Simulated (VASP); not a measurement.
# K2Pd in VASP: single point with PBEsol

Aim: the single point of K2Pd with PBEsol.

Everything below comes from runs of VASP 6.6.1. Logs are shortened: lines on timing, memory, paths and dates and some standing lists are left out, and cuts for length are marked.

## Step 1: The cell of the first run

The typed cell holds 3 atoms: a = 5.653 Å, b = 5.651 Å, c = 3.343 Å, α = 89.95°, β = 90.00°, γ = 90.00°.

## Step 2: Single point, PBEsol

The input, INCAR:

```
SYSTEM = K2Pd
  PREC = Accurate
  ENCUT = 520
  EDIFF = 1E-6
  ISMEAR = 0
  SIGMA = 0.15
  LREAL = .False.
  LASPH = .True.
  NELM = 100
  ALGO = Normal
  ISIF = 2
  LWAVE = .False.
  LCHARG = .False.
  GGA = PS
  NBANDS = 21
```

The input, KPOINTS:

```
Automatic mesh
0
Gamma
  6 6 10
  0 0 0
```

The input, POSCAR:

```
K2Pd
1.0
    5.6525618999     -0.0001102763     -0.0000805802
   -0.0001102763      5.6505314033      0.0022513817
   -0.0000474841      0.0013266870      3.3430175495
K Pd
2 1
Direct
   -0.0000229739      0.5000351852      0.4994950245
    0.4999989204      0.0004950042      0.4998219202
    0.0000240535     -0.0005301893      0.0006830553
```

Potentials or basis: VASP PAW PBE potentials, release 64 (K_sv, Pd).

Command:

```
> cat potpaw_PBE.64/K_sv/POTCAR potpaw_PBE.64/Pd/POTCAR > POTCAR
> mpirun -np 1 vasp_std > vasp.out
```

OUTCAR:

```text
SYSTEM = K2Pd
   PREC = Accurate
   ENCUT = 520
   EDIFF = 1E-6
   ISMEAR = 0
   LREAL = .False.
   LASPH = .True.
   NELM = 100
   ISIF = 2
   GGA = PS

 ion  position               nearest neighbor table
   1  1.000  0.500  0.499-   3 3.28   3 3.28   3 3.28   3 3.29
   2  0.500  0.000  0.500-   3 3.28   3 3.28   3 3.28   3 3.29
   3  0.000  0.999  0.001-   1 3.28   2 3.28   2 3.28   1 3.28   1 3.28   2 3.28   2 3.29   1 3.29

  LATTYP: Found a triclinic cell.
 ALAT       =     5.6505318529
 B/A-ratio  =     0.5916288767
 C/A-ratio  =     1.0003592668
 COS(alpha) =     0.0000284672
 COS(beta)  =     0.0000390309
 COS(gamma) =     0.0007952905

  Lattice vectors:

 A1 = (   0.0001102763,  -5.6505314033,  -0.0022513817)
 A2 = (   0.0000474841,  -0.0013266870,  -3.3430175495)
 A3 = (   5.6525618999,  -0.0001102763,  -0.0000805802)

Analysis of symmetry for initial positions (statically):
=====================================================================
 Subroutine PRICEL returns:
 Original cell was already a primitive cell.

 Routine SETGRP: Setting up the symmetry group for a
 triclinic supercell.

 Subroutine GETGRP returns: Found  1 space group operations
 (whereof  1 operations were pure point group operations)
 out of a pool of  2 trial point group operations.

The static configuration has the point symmetry C_1 .

Analysis of symmetry for dynamics (positions and initial velocities):
=====================================================================
 Subroutine PRICEL returns:
 Original cell was already a primitive cell.

 Routine SETGRP: Setting up the symmetry group for a
 triclinic supercell.

 Subroutine GETGRP returns: Found  1 space group operations
 (whereof  1 operations were pure point group operations)
 out of a pool of  2 trial point group operations.

The dynamic configuration has the point symmetry C_1 .

 Subroutine INISYM returns: Found  1 space group operations
 (whereof  1 operations are pure point group operations),
 and found     1 'primitive' translations

----------------------------------------------------------------------------------------

                                     Primitive cell

  volume of cell :     106.7759

  direct lattice vectors                    reciprocal lattice vectors
     5.652561900 -0.000110276 -0.000080580     0.176910933  0.000003452  0.000002511
    -0.000110276  5.650531403  0.002251382     0.000003452  0.176974533 -0.000070233
    -0.000047484  0.001326687  3.343017549     0.000004262 -0.000119185  0.299130993

  length of vectors
     5.652561902  5.650531853  3.343017813     0.176910933  0.176974547  0.299131017

  position of ions in fractional coordinates (direct lattice)
     0.999977026  0.500035185  0.499495024
     0.499998920  0.000495004  0.499821920
     0.000024053  0.999469811  0.000683055

  ion indices of the primitive-cell ions
   primitive index   ion index
                 1           1
                 2           2
                 3           3

----------------------------------------------------------------------------------------

 KPOINTS: Automatic mesh

Automatic generation of k-mesh.
 Grid dimensions read from file:
 generate k-points for:    6    6   10

 Generating k-lattice:

  Cartesian coordinates                     Fractional coordinates (reciprocal lattice)
     0.029485156  0.000000575  0.000000419     0.166666667 -0.000000000 -0.000000000
     0.000000575  0.029495756 -0.000011705     0.000000000  0.166666667 -0.000000000
     0.000000426 -0.000011918  0.029913099     0.000000000  0.000000000  0.100000000

  Length of vectors
     0.029485156  0.029495758  0.029913102

  Shift w.r.t. Gamma in fractional coordinates (k-lattice)
     0.000000000  0.000000000  0.000000000

 -----------------------------------------------------------------------------
|                                                                             |
|           W    W    AA    RRRRR   N    N  II  N    N   GGGG   !!!           |
|           W    W   A  A   R    R  NN   N  II  NN   N  G    G  !!!           |
|           W    W  A    A  R    R  N N  N  II  N N  N  G       !!!           |
|           W WW W  AAAAAA  RRRRR   N  N N  II  N  N N  G  GGG   !            |
|           WW  WW  A    A  R   R   N   NN  II  N   NN  G    G                |
|           W    W  A    A  R    R  N    N  II  N    N   GGGG   !!!           |
|                                                                             |
|     Your reciprocal lattice and k-lattice belong to different lattice       |
|     classes:                                                                |
|                                                                             |
|        The reciprocal lattice is triclinic,                                 |
|        whereas your k-lattice is simple monoclinic.                         |
|                                                                             |
|     Results are often still useful ...                                      |
|                                                                             |
 -----------------------------------------------------------------------------

 Subroutine IBZKPT returns following result:
 ===========================================

 Found    184 irreducible k-points:

 Following reciprocal coordinates:
            Coordinates               Weight
  0.000000  0.000000  0.000000      1.000000
  0.166667 -0.000000 -0.000000      2.000000
  0.333333 -0.000000 -0.000000      2.000000
  0.500000 -0.000000 -0.000000      1.000000
 -0.000000  0.166667 -0.000000      2.000000
  0.166667  0.166667 -0.000000      2.000000
[... 16 lines left out ...]
  0.333333  0.000000  0.100000      2.000000
  0.500000  0.000000  0.100000      2.000000
 [... further k-points ...]
   k-points           NKPTS =    184   k-points in BZ     NKDIM =    184   number of bands    NBANDS=     21
   number of dos      NEDOS =    301   number of ions     NIONS =      3
   total plane-waves  NPLWV =  49392
   dimension x,y,z NGX =    42 NGY =   42 NGZ =   28
   dimension x,y,z NGXF=    84 NGYF=   84 NGZF=   56
   ions per type =               2   1
   NGX,Y,Z   is equivalent  to a cutoff of  12.35, 12.36, 13.92 a.u.
   NGXF,Y,Z  is equivalent  to a cutoff of  24.71, 24.71, 27.85 a.u.
 SYSTEM =  K2Pd
   PREC   = accura    normal or accurate (medium, high low for compatibility)
   ISTART =      0    job   : 0-new  1-cont  2-samecut
   ICHARG =      2    charge: 1-file 2-atom 10-const
   ISPIN  =      1    spin polarized calculation?
   LNONCOLLINEAR =      F non collinear calculations
   LSORBIT =      F    spin-orbit coupling
   LASPH  =      T    aspherical Exc in radial PAW
   ENCUT  =  520.0 eV  38.22 Ry    6.18 a.u.  10.51 10.51  6.22*2*pi/ulx,y,z
   NELM   =    100;   NELMIN=  2; NELMDL= -5     # of ELM steps
   EDIFF  = 0.1E-05   stopping-criterion for ELM
   LREAL  =      F    real-space projection
   EDIFFG = 0.1E-04   stopping-criterion for IOM
   NSW    =      0    number of steps for IOM
   IBRION =     -1    ionic relax: 0-MD 1-quasi-New 2-CG
   NFREE  =      0    steps in history (QN), initial steepest desc. (CG)
   ISIF   =      2    stress and relaxation
   ISYM   =      2    0-nonsym 1-usesym 2-fastsym
   POTIM  = 0.5000    time-step for ionic-motion
   TEBEG  =    0.0;   TEEND  =   0.0 temperature during run
   PSTRESS=    0.0 pullay stress
   NELECT =      28.0000    total number of electrons
   NUPDOWN=      -1.0000    fix difference up-down
   EMIN   =  10.00;   EMAX   =-10.00  energy-range for DOS
   EFERMI =   0.00;   METHOD = LEGACY
   ISMEAR =     0;   SIGMA  =   0.15  broadening in eV -4-tet -1-fermi 0-gaus
   EFERMI_NEDOS =   21; number of points for ismear=-14 and -15
   IALGO  =     38    algorithm
   IMIX   =      4    mixing-type and parameters
     AMIX     =   0.40;   BMIX     =  1.00
     AMIX_MAG =   1.60;   BMIX_MAG =  1.00
  volume/ion in A,a.u.               =      35.59       240.19
  Fermi-wavevector in a.u.,A,eV,Ry     =   1.047860  1.980168 14.939330  1.098010
  Thomas-Fermi vector in A             =   2.182757
   LORBIT       =      0    0 simple, 1 ext, 2 COOP (PROOUT), +10 PAW based schemes
   GGA     = PS    functional components
   LHFCALC =     F    Hartree Fock is set to
   AEXX    =    0.0000 exact exchange contribution
   IVDW    =     0    specifies the selected vdW correction
   LEPSILON=     F    determine dielectric tensor
   LRPA    =     F    only Hartree local field effects (RPA)
 non-spin polarized calculation
 Gauss-broadening in eV      SIGMA  =   0.15
  energy-cutoff  :      520.00
  volume of cell :      106.78
 maximum number of plane-waves:      2904
   NGX = 21   NGY = 21   NGZ = 13

 number of electron      27.9999997 magnetization

 Free energy of the ion-electron system (eV)
  ---------------------------------------------------
  ext. energy  EPLUGINS =         0.00000000
  ---------------------------------------------------
  free energy    TOTEN  =        -7.54765684 eV

  energy without entropy =       -7.53063545  energy(sigma->0) =       -7.53914614

 E-fermi :   1.6452     XC(G=0):  -7.8338

 val. band max:        1.5888060105   @ k =   0.1667   0.5000   0.2000
 cond. band min:       1.6541984309   @ k =  -0.3333   0.1667   0.4000
 fundamental gap:      0.0653924204
 Fermi energy:         1.6452098432

 k-point     1 :       0.0000    0.0000    0.0000
  band No.  band energies     occupation
      1     -29.4822      2.00000
      2     -29.4577      2.00000
      3     -13.1551      2.00000
      4     -13.1541      2.00000
      5     -12.9158      2.00000
      6     -12.9149      2.00000
[... 13 lines left out ...]
     20       5.6954      0.00000
     21       8.7372      0.00000

 k-point     2 :       0.1667   -0.0000   -0.0000
  band No.  band energies     occupation
      1     -29.4805      2.00000
      2     -29.4593      2.00000
      3     -13.1483      2.00000
      4     -13.1473      2.00000
      5     -12.9293      2.00000
      6     -12.9232      2.00000
[... 13 lines left out ...]
     20       5.6455      0.00000
     21       7.7909      0.00000
[... 487 lines left out ...]
      5     -12.9486      2.00000
      6     -12.9326      2.00000
[... 13 lines left out ...]
     20       6.1863      0.00000
     21       6.9078      0.00000

 k-point    24 :       0.5000    0.0000    0.1000
  band No.  band energies     occupation
      1     -29.4624      2.00000
      2     -29.4611      2.00000
      3     -13.1148      2.00000
      4     -13.1099      2.00000
      5     -12.9648      2.00000
      6     -12.9432      2.00000
[... 13 lines left out ...]
     20       6.3461      0.00000
     21       6.6570      0.00000

 [... further k-points ...]
[... 5 lines left out ...]
  --------------------------------------------------------------------------------------
  -------------------------------------------------------------------------------------
  Total        0.0441963      0.0490327      0.0526385      0.0002107     -0.0025215      0.0000879
  in kB        0.6631671      0.7357373      0.7898437      0.0031620     -0.0378356      0.0013189
  external PRESSURE =       0.7295827 kB  Pullay stress =       0.0000000 kB

 VOLUME and BASIS-vectors are now :
 -----------------------------------------------------------------------------
  energy-cutoff  :      520.00
  volume of cell :      106.78
      direct lattice vectors                 reciprocal lattice vectors
     5.652561900 -0.000110276 -0.000080580     0.176910933  0.000003452  0.000002511
    -0.000110276  5.650531403  0.002251382     0.000003452  0.176974533 -0.000070233
    -0.000047484  0.001326687  3.343017549     0.000004262 -0.000119185  0.299130993

 POSITION                                       TOTAL-FORCE (eV/Angst)
 -----------------------------------------------------------------------------------
      5.65235      2.82602      1.67087         0.000116     -0.002957      0.001777
      2.82625      0.00341      1.67087         0.000124     -0.002428      0.001421
      0.00003      5.64754      0.00453        -0.000240      0.005385     -0.003198
 -----------------------------------------------------------------------------------
    total drift:                                0.000001     -0.000015     -0.000021

  FREE ENERGIE OF THE ION-ELECTRON SYSTEM (eV)
  ---------------------------------------------------
  free  energy   TOTEN  =        -7.5476568379 eV

  energy  without entropy=       -7.5306354484  energy(sigma->0) =       -7.53914614
```

Run time: 3.7 min. Hardware: 1 thread of AMD EPYC 9R45 (Zen 5), shared host; peak memory 0.47 GiB.

Results:

* Free energy: -7.5477 eV
* Pressure: 0.1 GPa
* Largest force: 0.006 eV/Å
* Band gap on the k mesh: zero (bands 14 and 15 overlap by 2.11 eV)

Forces in eV/Å, atoms in the order of the input:
```
K    0.000 -0.003  0.002
K    0.000 -0.002  0.001
Pd   0.000  0.005 -0.003
```

Caveat: the PAW data sets were made with another functional, which shifts forces and pressure a little.

The gap in the log of VASP goes by the Fermi energy; the results here count the filled bands.